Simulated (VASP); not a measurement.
# Band-edge properties of BN, part 3 of 3

The runs below take BN at its given cell and follow the band edges through several levels. The start is a cell from a database of measured crystal structures.

VASP 6.6.1, plane waves and PAW; the level of theory is named at each step.

So far, least gap on mesh and path (eV): step 3 (bands on a dense mesh) 4.12; step 8 (bands of the strained cell, strain hydrostatic -0.5 %) 4.14; step 10 (bands of the strained cell, strain hydrostatic 0.5 %) 4.11; step 12 (bands of the strained cell, strain along x -0.5 %) 4.10; step 20 (bands of the strained cell) 4.12.

The database entry behind the starting cell differs from later determinations by our own check (about 0.3 % short, minor phase), so it need not match the best structure at ambient conditions.

## Step 21: Strained cell, atoms relaxed

Input file INCAR:

```
SYSTEM = BN
PREC = Accurate
ENCUT = 520
EDIFF = 1E-06
NELM = 100
ISMEAR = 0
SIGMA = 0.02
LREAL = .FALSE.
ALGO = Normal
GGA = PS
NBANDS = 14
LORBIT = 11
LWAVE = .FALSE.
LCHARG = .FALSE.
KPAR = 4
IBRION = 2
NSW = 30
ISIF = 2
EDIFFG = -0.003
```

Input file POSCAR:

```
BN
1.0
    2.4982400000      0.0000000000      0.0000000000
   -1.2491200000      2.1635390000      0.0000000000
    0.0000000000      0.0000000000      6.6688785000
B N
2 2
Direct
    0.3333330000      0.6666670000      0.2500000000
    0.6666670000      0.3333330000      0.7500000000
    0.3333330000      0.6666670000      0.7500000000
    0.6666670000      0.3333330000      0.2500000000
```

Input file KPOINTS:

```
Automatic mesh
0
Gamma
12 12 4
0 0 0
```

PAW data sets: B and N (PBE family, release 64).

Launch:

```console
> mpirun -np 4 vasp_std
```

Elapsed: 9 s, on 4 MPI ranks of AMD EPYC 7R43, shared host; peak memory 0.49 GiB; 30 s of CPU time.

## Step 22: Bands of the strained cell

Edit INCAR of step 21 so:

```diff
@@ -10,3 +10,3 @@
 GGA = PS
-NBANDS = 14
+NBANDS = 22
 LORBIT = 11
@@ -15,5 +15,2 @@
 KPAR = 4
-IBRION = 2
-NSW = 30
 ISIF = 2
-EDIFFG = -0.003
```

POSCAR is that of step 21.

KPOINTS is that of step 21.

Input file KPOINTS_OPT:

```
Line mode
16
Line-mode
Reciprocal
  0.00000000   0.00000000   0.00000000 GAMMA
  0.50000000   0.00000000   0.00000000 M

  0.50000000   0.00000000   0.00000000 M
  0.33333333   0.33333333   0.00000000 K

  0.33333333   0.33333333   0.00000000 K
  0.00000000   0.00000000   0.00000000 GAMMA

  0.00000000   0.00000000   0.00000000 GAMMA
  0.00000000   0.00000000   0.50000000 A

  0.00000000   0.00000000   0.50000000 A
  0.50000000   0.00000000   0.50000000 L

  0.50000000   0.00000000   0.50000000 L
  0.33333333   0.33333333   0.50000000 H

  0.33333333   0.33333333   0.50000000 H
  0.00000000   0.00000000   0.50000000 A

  0.50000000   0.00000000   0.50000000 L
  0.50000000   0.00000000   0.00000000 M

  0.33333333   0.33333333   0.00000000 K
  0.33333333   0.33333333   0.50000000 H
```

Launch:

```console
> mpirun -np 4 vasp_std
```

Elapsed: 25 s, on 4 MPI ranks; peak memory 0.64 GiB.

Electronic bands along the path, in eV, zero at the valence-band top; v1 is the highest filled band, c1 the lowest empty one:

```csv
point,v4,v3,v2,v1,c1,c2,c3,c4
Γ,-1.33,-1.33,-1.29,-1.29,4.99,10.11,11.54,11.54
0.47 of the way,-4.70,-2.94,-2.83,-2.78,6.63,8.97,9.64,10.63
M,-4.18,-4.11,-1.50,-0.49,4.13,5.53,9.47,9.93
0.47 of the way,-5.39,-5.32,-1.11,-0.25,4.36,5.39,10.98,11.75
K,-7.16,-7.16,-0.12,-0.12,4.75,4.75,10.51,13.11
0.47 of the way,-4.23,-4.18,-3.89,-2.07,7.84,7.95,8.02,12.32
Γ,-1.33,-1.33,-1.29,-1.29,4.99,10.11,11.54,11.54
0.47 of the way,-1.32,-1.32,-1.30,-1.30,5.61,9.31,11.55,11.55
A,-1.31,-1.31,-1.31,-1.31,7.38,7.38,11.60,11.60
0.47 of the way,-3.99,-3.99,-2.81,-2.81,8.10,8.10,10.43,10.43
L,-4.14,-4.14,-0.98,-0.98,4.61,4.61,9.89,9.89
0.47 of the way,-5.36,-5.36,-0.64,-0.64,4.67,4.67,11.66,11.66
H,-7.17,-7.17,-0.04,-0.04,4.54,4.54,11.74,11.74
0.53 of the way,-3.70,-3.70,-3.53,-3.53,8.05,8.05,10.69,10.69
A,-1.31,-1.31,-1.31,-1.31,7.38,7.38,11.60,11.60
jump to L,-4.14,-4.14,-0.98,-0.98,4.61,4.61,9.89,9.89
0.53 of the way,-4.17,-4.12,-1.36,-0.61,4.21,5.25,9.63,9.94
M,-4.18,-4.11,-1.50,-0.49,4.13,5.53,9.47,9.93
jump to K,-7.16,-7.16,-0.12,-0.12,4.75,4.75,10.51,13.11
0.47 of the way,-7.17,-7.17,-0.08,-0.08,4.66,4.66,10.79,13.09
H,-7.17,-7.17,-0.04,-0.04,4.54,4.54,11.74,11.74
```

Of the projections kept (B, N), the largest for each band there; the rest of the weight can lie on other orbitals:

```csv
point,v4,v3,v2,v1,c1,c2,c3,c4
Γ,N 0.70,N 0.70,N 0.70,N 0.70,N 1.00,N 0.97,B 0.82,B 0.82
M,N 0.59,N 0.59,N 0.82,N 0.92,B 0.98,B 0.72,B 0.53,B 0.72
K,B 0.53,B 0.53,N 0.99,N 0.99,B 0.95,B 0.95,-,N 0.80
Γ,N 0.70,N 0.70,N 0.70,N 0.70,N 1.00,N 0.97,B 0.82,B 0.82
A,N 0.70,N 0.70,N 0.70,N 0.70,N 0.96,N 0.96,B 0.82,B 0.82
L,N 0.59,N 0.59,N 0.87,N 0.87,B 0.85,B 0.85,B 0.66,B 0.66
```

On this path the gap is indirect, 4.13 eV, with the valence top between K and Γ and the conduction bottom at M. The least direct gap is 4.58 eV.

## Step 23: Deformation of the gap

This step: gap under strain, PBEsol; plane waves and PAW (VASP 6.6.1).

The slopes are differences of the gaps above.

Derived from the runs above.

Linear strain along the axis, or along all three; slopes differ where strain splits an edge or moves it to another point. Gap under strain:

```csv
strain,gap at -0.5 % (eV),gap unstrained (eV),gap at +0.5 % (eV),slope under compression (eV per unit strain),slope under tension (eV per unit strain)
hydrostatic,4.139,4.125,4.11,-2.92,-3
along x,4.104,4.125,4.101,4.14,-4.8
along y,4.123,4.125,4.082,0.32,-8.52
along z,4.117,4.125,4.133,1.62,1.64
```

## Step 24: Orbitals for bands with HSE06

This step: PBE; plane waves and PAW (B, N) (VASP 6.6.1).

The hybrid starts from PBE orbitals, which saves many expensive cycles.

Input file INCAR:

```
SYSTEM = BN
PREC = Accurate
ENCUT = 520
EDIFF = 1E-05
NELM = 100
ISMEAR = 0
SIGMA = 0.02
LREAL = .FALSE.
ALGO = Normal
GGA = PE
NBANDS = 14
LORBIT = 11
LWAVE = .TRUE.
LCHARG = .FALSE.
KPAR = 4
```

Edit POSCAR of step 22 so:

```diff
@@ -4,3 +4,3 @@
    -1.2491200000      2.1635390000      0.0000000000
-    0.0000000000      0.0000000000      6.6688785000
+    0.0000000000      0.0000000000      6.6357000000
 B N
```

Input file KPOINTS:

```
Automatic mesh
0
Gamma
6 6 2
0 0 0
```

Launch:

```console
> mpirun -np 4 vasp_std
```

The job ended after 3.4 s (4 MPI ranks; peak memory 0.4 GiB; 10 s of CPU time).

A gap read on the k-mesh alone can miss the band edges.

This step gave:

| Quantity | Value |
| --- | --- |
| SCF cycles | 12 |
| bands | 14 |
| irreducible k-points | 14 |
| free energy (TOTEN) | -35.14 eV |
| Fermi energy | 2.491 eV |
| pressure | 5.236 GPa |
| valence top at k | 0.3333, 0.3333, 0.5 |
| gap on the k-mesh | 4.280 eV |
| least direct gap on the k-mesh | 4.652 eV |

At this level the gap is 4.28 eV on the k-mesh of the self-consistent run, which can miss the band edges.

## Step 25: Bands with HSE06

This step: HSE06; plane waves and PAW (B, N) (VASP 6.6.1).

A quarter of screened exact exchange corrects much of the semilocal gap error; its cost forces a coarser mesh.

Input file INCAR:

```
SYSTEM = BN
PREC = Accurate
ENCUT = 520
EDIFF = 1E-06
NELM = 100
ISMEAR = 0
SIGMA = 0.02
LREAL = .FALSE.
ALGO = Normal
LHFCALC = .TRUE.
AEXX = 0.25
GGA = PE
HFSCREEN = 0.2
LASPH = .TRUE.
NBANDS = 14
PRECFOCK = Fast
LORBIT = 11
LWAVE = .FALSE.
LCHARG = .FALSE.
KPAR = 4
ISIF = 2
```

POSCAR is that of step 24.

KPOINTS is that of step 24.

Edit KPOINTS_OPT of step 22 so:

```diff
@@ -1,3 +1,3 @@
 Line mode
-16
+8
 Line-mode
```

The WAVECAR or CHGCAR of an earlier step is read.

Launch:

```console
> mpirun -np 4 vasp_std
```

It took 4.3 min on 4 MPI ranks; peak memory 0.88 GiB.

The k-mesh is coarse for exact exchange; levels may shift by about 0.1 eV on a finer one.

Numbers from this step:

- SCF cycles: 9
- free energy (TOTEN): -40.85 eV
- Fermi energy: 1.666 eV
- pressure: 0.2432 GPa
- least gap on mesh and path: 5.585 eV
- least direct gap on mesh and path: 6.089 eV
- valence top at k: 0.3571, 0.2857, 0

Electronic bands along the path, in eV, zero at the valence-band top; v1 is the highest filled band, c1 the lowest empty one:

```csv
point,v4,v3,v2,v1,c1,c2,c3,c4
Γ,-1.60,-1.60,-1.56,-1.56,6.43,12.07,13.35,13.36
0.43 of the way,-4.79,-3.36,-3.03,-2.97,7.89,11.11,12.05,12.45
M,-4.66,-4.59,-1.58,-0.52,5.58,7.10,11.12,11.58
0.43 of the way,-5.81,-5.72,-1.22,-0.29,5.81,6.98,12.50,13.26
K,-7.99,-7.99,-0.11,-0.11,6.29,6.29,12.02,14.94
0.57 of the way,-5.07,-3.79,-3.73,-2.98,8.40,10.76,11.25,13.61
Γ,-1.60,-1.60,-1.56,-1.56,6.43,12.07,13.35,13.36
0.43 of the way,-1.59,-1.59,-1.56,-1.56,6.99,11.26,13.37,13.38
A,-1.58,-1.58,-1.58,-1.58,9.00,9.00,13.42,13.42
0.43 of the way,-4.46,-4.46,-3.00,-3.00,9.77,9.77,12.51,12.51
L,-4.63,-4.63,-1.03,-1.03,6.08,6.08,11.56,11.56
0.57 of the way,-6.45,-6.45,-0.51,-0.51,6.17,6.17,14.05,14.05
H,-8.00,-8.00,-0.03,-0.03,6.06,6.06,13.32,13.32
0.43 of the way,-5.02,-5.02,-2.90,-2.90,8.97,8.97,12.73,12.73
A,-1.58,-1.58,-1.58,-1.58,9.00,9.00,13.42,13.42
jump to L,-4.63,-4.63,-1.03,-1.03,6.08,6.08,11.56,11.56
0.43 of the way,-4.65,-4.61,-1.37,-0.70,5.71,6.64,11.36,11.60
M,-4.66,-4.59,-1.58,-0.52,5.58,7.10,11.12,11.58
jump to K,-7.99,-7.99,-0.11,-0.11,6.29,6.29,12.02,14.94
0.43 of the way,-8.00,-8.00,-0.08,-0.08,6.20,6.20,12.27,14.87
H,-8.00,-8.00,-0.03,-0.03,6.06,6.06,13.32,13.32
```

Of the projections kept (B, N), the largest for each band there; the rest of the weight can lie on other orbitals:

```csv
point,v4,v3,v2,v1,c1,c2,c3,c4
Γ,N 0.69,N 0.69,N 0.70,N 0.70,N 1.00,N 0.98,B 0.83,B 0.82
M,N 0.59,N 0.59,N 0.84,N 0.93,B 0.99,B 0.75,B 0.53,B 0.72
K,B 0.53,B 0.53,N 0.99,N 0.99,B 0.95,B 0.95,-,N 0.80
Γ,N 0.69,N 0.69,N 0.70,N 0.70,N 1.00,N 0.98,B 0.83,B 0.82
A,N 0.69,N 0.69,N 0.69,N 0.69,N 0.96,N 0.96,B 0.82,B 0.82
L,N 0.59,N 0.59,N 0.88,N 0.88,B 0.87,B 0.87,B 0.67,B 0.67
```

At this level the gap is 5.58 eV.

## Step 26: What came out

```json
{
  "gap, PBEsol": "4.12 eV",
  "gap, HSE06 without spin-orbit coupling": "5.58 eV",
  "electron masses, over edge bands and x, y, z": "0.32 to 3.0 electron masses",
  "hole masses, over edge bands and x, y, z": "0.67 to 6.3 electron masses",
  "mean electronic dielectric constant": "4.12"
}
```

In words: In this P6_3/mmc structure, which need not be the stable phase, the PBEsol gap is 4.12 eV and indirect; the smallest direct gap is 4.58 eV. HSE06, on a coarser mesh, gives 5.58 eV, 1.47 eV more. The two step lengths give masses within 2 % of each other, so the edges are near parabolic along x, y and z; other directions were not tested. An edge lies off the Cartesian axes of reciprocal space, where x, y and z need not be principal axes, so masses along them can mix longitudinal and transverse values. Stretching all axes by 0.5 % moves the gap by -15 meV. Where a small direct gap sets a mass, a semilocal functional that makes the gap too small makes the mass too light; phonons, excitons and temperature are left out.

[Lines on the potential files, build, host, timing and source positions are cut from VASP's logs without a mark.]

[Logs are printed without paths, hosts, clocks, repeated set-up lines and the standing remarks that a program may print on its own settings, such as how far it seeks lower states.]

[Hosts, paths, dates, database ids (printed as entryN), source tags and the programs' standing remarks are cut or masked in the printed files.]

[In band tables of VASP the shares of atoms and orbitals are scaled to a sum of 1 inside the atoms' spheres.]
